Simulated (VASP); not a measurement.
# TaRu (P4/mmm) in VASP: single point with r2SCAN

Aim: the single point of TaRu with r2SCAN.

Everything below comes from runs of VASP 6.6.1. Logs are shortened: lines on timing, memory, paths and dates and some standing lists are left out, and cuts for length are marked.

## Step 1: The cell of the first run

It takes space group P4/mmm (No. 123, tetragonal). Conventional cell: a = 3.056 Å, b = 3.056 Å, c = 3.423 Å, α = 90.00°, β = 90.00°, γ = 90.00°. Ta (site symmetry 4/mmm) has 8 Ru at 2.76 Å and 6 Ta at 3.06 to 3.42 Å within 3.6 Å. Within 3.6 Å of Ru (site symmetry 4/mmm) lie 8 Ta at 2.76 Å and 6 Ru at 3.06 to 3.42 Å.

## Step 2: Single point, r2SCAN

POSCAR reads:

```
TaRu
1.0
    3.0563393349      0.0000000000      0.0000000000
    0.0000000000      3.0563393349      0.0000000000
    0.0000000000      0.0000000000      3.4225963286
Ta Ru
1 1
Direct
    0.5000000000      0.5000000000      0.5000000000
    0.0000000000      0.0000000000      0.0000000000
```

INCAR.step1 reads:

```
PREC     = Accurate       # precision mode
ENCUT    = 660            # plane-wave cutoff, eV
ISMEAR   = 0              # smearing method
SIGMA    = 0.1            # smearing width, eV
LREAL    = F              # projectors in reciprocal space
LASPH    = T              # aspherical terms in the spheres
NELM     = 120            # most SCF steps
NBANDS   = 22             # bands
GGA      = PE             # functional
ALGO     = Normal         # electronic algorithm
EDIFF    = 1E-5           # SCF threshold, eV
LWAVE    = T              # write WAVECAR
LCHARG   = F              # write CHGCAR
GGA_COMPAT= F
```

INCAR.step2 reads:

```
PREC     = Accurate       # precision mode
ENCUT    = 660            # plane-wave cutoff, eV
EDIFF    = 1E-6           # SCF threshold, eV
ISMEAR   = 0              # smearing method
SIGMA    = 0.1            # smearing width, eV
LREAL    = F              # projectors in reciprocal space
LASPH    = T              # aspherical terms in the spheres
NELM     = 120            # most SCF steps
ALGO     = Normal         # electronic algorithm
ISIF     = 2              # what is computed and relaxed
LWAVE    = F              # write WAVECAR
LCHARG   = T              # write CHGCAR
METAGGA  = R2SCAN         # meta-GGA
LMIXTAU  = T            
LELF     = T              # ELF
LVHAR    = T            
NBANDS   = 22             # bands
ISTART   = 1            
GGA_COMPAT= F
```

KPOINTS reads:

```
Automatic mesh
0
Gamma
  14 14 12
```

Potentials or basis: VASP PAW PBE potentials, release 64 (Ta_sv_GW, Ru_sv).

On the command line:

```bash
> cat potpaw_PBE.64/Ta_sv_GW/POTCAR potpaw_PBE.64/Ru_sv/POTCAR > POTCAR
> cp INCAR.step1 INCAR
> mpirun -np 1 vasp_std > vasp.out
> cp INCAR.step2 INCAR
> mpirun -np 1 vasp_std > vasp.out
```

OUTCAR:

```text
PREC = Accurate
   ENCUT = 660
   EDIFF = 1E-6
   ISMEAR = 0
   LREAL = F
   LASPH = T
   NELM = 120
   ISIF = 2
   METAGGA = R2SCAN
   ISTART = 1

 ion  position               nearest neighbor table
   1  0.500  0.500  0.500-   2 2.76   2 2.76   2 2.76   2 2.76   2 2.76   2 2.76   2 2.76   2 2.76

   2  0.000  0.000  0.000-   1 2.76   1 2.76   1 2.76   1 2.76   1 2.76   1 2.76   1 2.76   1 2.76

  LATTYP: Found a simple tetragonal cell.
 ALAT       =     3.0563393349
 C/A-ratio  =     1.1198351863

  Lattice vectors:

 A1 = (   3.0563393349,   0.0000000000,   0.0000000000)
 A2 = (   0.0000000000,   3.0563393349,   0.0000000000)
 A3 = (   0.0000000000,   0.0000000000,   3.4225963286)

Analysis of symmetry for initial positions (statically):
=====================================================================
 Subroutine PRICEL returns:
 Original cell was already a primitive cell.

 Routine SETGRP: Setting up the symmetry group for a
 simple tetragonal supercell.

 Subroutine GETGRP returns: Found 16 space group operations
 (whereof 16 operations were pure point group operations)
 out of a pool of 16 trial point group operations.

The static configuration has the point symmetry D_4h.

Analysis of symmetry for dynamics (positions and initial velocities):
=====================================================================
 Subroutine PRICEL returns:
 Original cell was already a primitive cell.

 Routine SETGRP: Setting up the symmetry group for a
 simple tetragonal supercell.

 Subroutine GETGRP returns: Found 16 space group operations
 (whereof 16 operations were pure point group operations)
 out of a pool of 16 trial point group operations.

The dynamic configuration has the point symmetry D_4h.

 Subroutine INISYM returns: Found 16 space group operations
 (whereof 16 operations are pure point group operations),
 and found     1 'primitive' translations

----------------------------------------------------------------------------------------

                                     Primitive cell

  volume of cell :      31.9712

  direct lattice vectors                    reciprocal lattice vectors
     3.056339335  0.000000000  0.000000000     0.327188800  0.000000000  0.000000000
     0.000000000  3.056339335  0.000000000     0.000000000  0.327188800  0.000000000
     0.000000000  0.000000000  3.422596329     0.000000000  0.000000000  0.292175852

  length of vectors
     3.056339335  3.056339335  3.422596329     0.327188800  0.327188800  0.292175852

  position of ions in fractional coordinates (direct lattice)
     0.500000000  0.500000000  0.500000000
     0.000000000  0.000000000  0.000000000

  ion indices of the primitive-cell ions
   primitive index   ion index
                 1           1
                 2           2

----------------------------------------------------------------------------------------

 KPOINTS: Automatic mesh

Automatic generation of k-mesh.
 Grid dimensions read from file:
 generate k-points for:   14   14   12

 Generating k-lattice:

  Cartesian coordinates                     Fractional coordinates (reciprocal lattice)
     0.023370629  0.000000000  0.000000000     0.071428571  0.000000000  0.000000000
     0.000000000  0.023370629  0.000000000     0.000000000  0.071428571  0.000000000
     0.000000000  0.000000000  0.024347988     0.000000000  0.000000000  0.083333333

  Length of vectors
     0.023370629  0.023370629  0.024347988

  Shift w.r.t. Gamma in fractional coordinates (k-lattice)
     0.000000000  0.000000000  0.000000000

 Subroutine IBZKPT returns following result:
 ===========================================

 Found    252 irreducible k-points:

 Following reciprocal coordinates:
            Coordinates               Weight
  0.000000  0.000000  0.000000      1.000000
  0.071429  0.000000  0.000000      4.000000
  0.142857  0.000000  0.000000      4.000000
  0.214286  0.000000  0.000000      4.000000
  0.285714  0.000000  0.000000      4.000000
  0.357143  0.000000  0.000000      4.000000
[... 16 lines left out ...]
  0.285714  0.214286  0.000000      8.000000
  0.357143  0.214286  0.000000      8.000000
 [... further k-points ...]
   k-points           NKPTS =    252   k-points in BZ     NKDIM =    252   number of bands    NBANDS=     22
   number of dos      NEDOS =    301   number of ions     NIONS =      2
   total plane-waves  NPLWV =  23520
   dimension x,y,z NGX =    28 NGY =   28 NGZ =   30
   dimension x,y,z NGXF=    56 NGYF=   56 NGZF=   60
   ions per type =               1   1
   NGX,Y,Z   is equivalent  to a cutoff of  15.23, 15.23, 14.57 a.u.
   NGXF,Y,Z  is equivalent  to a cutoff of  30.46, 30.46, 29.14 a.u.
 SYSTEM =  unknown system
   PREC   = accura    normal or accurate (medium, high low for compatibility)
   ISTART =      1    job   : 0-new  1-cont  2-samecut
   ICHARG =      0    charge: 1-file 2-atom 10-const
   ISPIN  =      1    spin polarized calculation?
   LNONCOLLINEAR =      F non collinear calculations
   LSORBIT =      F    spin-orbit coupling
   LASPH  =      T    aspherical Exc in radial PAW
   ENCUT  =  660.0 eV  48.51 Ry    6.96 a.u.   6.40  6.40  7.17*2*pi/ulx,y,z
   NELM   =    120;   NELMIN=  2; NELMDL=  0     # of ELM steps
   EDIFF  = 0.1E-05   stopping-criterion for ELM
   LREAL  =      F    real-space projection
   EDIFFG = 0.1E-04   stopping-criterion for IOM
   NSW    =      0    number of steps for IOM
   IBRION =     -1    ionic relax: 0-MD 1-quasi-New 2-CG
   NFREE  =      0    steps in history (QN), initial steepest desc. (CG)
   ISIF   =      2    stress and relaxation
   ISYM   =      2    0-nonsym 1-usesym 2-fastsym
   POTIM  = 0.5000    time-step for ionic-motion
   TEBEG  =    0.0;   TEEND  =   0.0 temperature during run
   PSTRESS=    0.0 pullay stress
   NELECT =      29.0000    total number of electrons
   NUPDOWN=      -1.0000    fix difference up-down
   EMIN   =  10.00;   EMAX   =-10.00  energy-range for DOS
   EFERMI =   0.00;   METHOD = LEGACY
   ISMEAR =     0;   SIGMA  =   0.10  broadening in eV -4-tet -1-fermi 0-gaus
   EFERMI_NEDOS =   21; number of points for ismear=-14 and -15
   IALGO  =     38    algorithm
   IMIX   =      4    mixing-type and parameters
     AMIX     =   0.40;   BMIX     =  1.00
     AMIX_MAG =   1.60;   BMIX_MAG =  1.00
  volume/ion in A,a.u.               =      15.99       107.88
  Fermi-wavevector in a.u.,A,eV,Ry     =   1.584727  2.994700 34.169138  2.511361
  Thomas-Fermi vector in A             =   2.684301
   LORBIT       =      0    0 simple, 1 ext, 2 COOP (PROOUT), +10 PAW based schemes
   METAGGA = R2SCAN    functional components
   LHFCALC =     F    Hartree Fock is set to
   AEXX    =    0.0000 exact exchange contribution
   IVDW    =     0    specifies the selected vdW correction
   LEPSILON=     F    determine dielectric tensor
   LRPA    =     F    only Hartree local field effects (RPA)
 non-spin polarized calculation
 Gauss-broadening in eV      SIGMA  =   0.10
  energy-cutoff  :      660.00
  volume of cell :       31.97
 maximum number of plane-waves:      1257
 NGX is ok and might be reduce to    28
   NGX = 13   NGY = 13   NGZ = 15

 number of electron      28.9999997 magnetization

 Free energy of the ion-electron system (eV)
  ---------------------------------------------------
  ext. energy  EPLUGINS =         0.00000000
  ---------------------------------------------------
  free energy    TOTEN  =       -77.26437817 eV

  energy without entropy =      -77.25635251  energy(sigma->0) =      -77.26036534

 E-fermi :  12.9076     XC(G=0): -14.6731

 val. band max:       12.8995900742   @ k =   0.4286   0.0000   0.2500
 cond. band min:      12.9135528724   @ k =   0.2857   0.0000   0.1667
 fundamental gap:      0.0139627982
 Fermi energy:        12.9076093318

 k-point     1 :       0.0000    0.0000    0.0000
  band No.  band energies     occupation
      1     -62.1928      2.00000
      2     -57.6496      2.00000
      3     -31.4078      2.00000
      4     -31.3683      2.00000
      5     -31.3683      2.00000
      6     -23.2697      2.00000
[... 14 lines left out ...]
     21      22.6300      0.00000
     22      22.6300      0.00000

 k-point     2 :       0.0714    0.0000    0.0000
  band No.  band energies     occupation
      1     -62.1920      2.00000
      2     -57.6486      2.00000
      3     -31.4062      2.00000
      4     -31.3764      2.00000
      5     -31.3671      2.00000
      6     -23.2695      2.00000
[... 14 lines left out ...]
     21      22.1947      0.00000
     22      23.1117      0.00000

 k-point     3 :       0.1429    0.0000    0.0000
  band No.  band energies     occupation
      1     -62.1899      2.00000
      2     -57.6460      2.00000
      3     -31.4017      2.00000
      4     -31.3992      2.00000
      5     -31.3639      2.00000
      6     -23.2689      2.00000
[... 14 lines left out ...]
     21      21.7811      0.00000
     22      24.2911      0.00000

 k-point     4 :       0.2143    0.0000    0.0000
  band No.  band energies     occupation
      1     -62.1867      2.00000
      2     -57.6422      2.00000
      3     -31.4321      2.00000
      4     -31.3952      2.00000
      5     -31.3593      2.00000
      6     -23.3155      2.00000
[... 14 lines left out ...]
     21      23.4451      0.00000
     22      25.8222      0.00000

 k-point     5 :       0.2857    0.0000    0.0000
  band No.  band energies     occupation
      1     -62.1832      2.00000
      2     -57.6380      2.00000
      3     -31.4683      2.00000
      4     -31.3881      2.00000
      5     -31.3542      2.00000
      6     -23.4225      2.00000
[... 14 lines left out ...]
     21      25.1674      0.00000
     22      27.5303      0.00000

 k-point     6 :       0.3571    0.0000    0.0000
  band No.  band energies     occupation
      1     -62.1801      2.00000
      2     -57.6342      2.00000
      3     -31.5008      2.00000
      4     -31.3816      2.00000
      5     -31.3496      2.00000
      6     -23.5175      2.00000
[... 14 lines left out ...]
     21      26.8837      0.00000
     22      28.1204      0.00000

 k-point     7 :       0.4286    0.0000    0.0000
  band No.  band energies     occupation
      1     -62.1779      2.00000
      2     -57.6315      2.00000
      3     -31.5231      2.00000
      4     -31.3770      2.00000
      5     -31.3463      2.00000
      6     -23.5824      2.00000
[... 324 lines left out ...]
      6     -23.5642      2.00000
[... 14 lines left out ...]
     21      26.6661      0.00000
     22      27.5306      0.00000

 k-point    21 :       0.5000    0.1429    0.0000
  band No.  band energies     occupation
      1     -62.1747      2.00000
      2     -57.6262      2.00000
      3     -31.5315      2.00000
      4     -31.3812      2.00000
      5     -31.3717      2.00000
      6     -23.5863      2.00000
[... 14 lines left out ...]
     21      26.8921      0.00000
     22      27.0524      0.00000

 k-point    22 :       0.2143    0.2143    0.0000
  band No.  band energies     occupation
      1     -62.1811      2.00000
      2     -57.6342      2.00000
      3     -31.4327      2.00000
      4     -31.4214      2.00000
      5     -31.3845      2.00000
      6     -23.3144      2.00000
[... 14 lines left out ...]
     21      23.3930      0.00000
     22      24.7185      0.00000

 k-point    23 :       0.2857    0.2143    0.0000
  band No.  band energies     occupation
      1     -62.1778      2.00000
      2     -57.6295      2.00000
      3     -31.4662      2.00000
      4     -31.4234      2.00000
      5     -31.3784      2.00000
      6     -23.3985      2.00000
[... 14 lines left out ...]
     21      24.0837      0.00000
     22      25.7542      0.00000

 k-point    24 :       0.3571    0.2143    0.0000
  band No.  band energies     occupation
      1     -62.1749      2.00000
      2     -57.6254      2.00000
      3     -31.5002      2.00000
      4     -31.4214      2.00000
      5     -31.3729      2.00000
      6     -23.4851      2.00000
[... 14 lines left out ...]
     21      24.9284      0.00000
     22      27.0224      0.00000

 [... further k-points ...]
[... 5 lines left out ...]
  --------------------------------------------------------------------------------------
  -------------------------------------------------------------------------------------
  Total       -0.8887573     -0.8887573     -1.0342879      0.0000000      0.0000000      0.0000000
  in kB      -44.5384333    -44.5384333    -51.8314327      0.0000000      0.0000000      0.0000000
  external PRESSURE =     -46.9694331 kB  Pullay stress =       0.0000000 kB

 VOLUME and BASIS-vectors are now :
 -----------------------------------------------------------------------------
  energy-cutoff  :      660.00
  volume of cell :       31.97
      direct lattice vectors                 reciprocal lattice vectors
     3.056339335  0.000000000  0.000000000     0.327188800  0.000000000  0.000000000
     0.000000000  3.056339335  0.000000000     0.000000000  0.327188800  0.000000000
     0.000000000  0.000000000  3.422596329     0.000000000  0.000000000  0.292175852

 POSITION                                       TOTAL-FORCE (eV/Angst)
 -----------------------------------------------------------------------------------
      1.52817      1.52817      1.71130         0.000000      0.000000      0.000000
      0.00000      0.00000      0.00000         0.000000      0.000000      0.000000
 -----------------------------------------------------------------------------------
    total drift:                                0.000000      0.000000      0.000000

  FREE ENERGIE OF THE ION-ELECTRON SYSTEM (eV)
  ---------------------------------------------------
  free  energy   TOTEN  =       -77.2643781707 eV

  energy  without entropy=      -77.2563525090  energy(sigma->0) =      -77.26036534
```

Run time: 6.6 min. Hardware: 1 thread of AMD EPYC 9R45 (Zen 5), shared host; peak memory 0.36 GiB.

Results:

* Free energy: -77.2644 eV
* Pressure: -4.7 GPa
* Band gap on the k mesh: zero (an odd number of electrons rules out a gap without spin polarisation)

Stress tensor (GPa, compression positive):
```
-4.45  0.00  0.00
 0.00 -4.45  0.00
 0.00  0.00 -5.18
```

Caveat: the cell stands under tension; the PAW data sets were made with another functional, which shifts forces and pressure a little; spin-orbit coupling is left out, which moves the levels of the heavy elements.
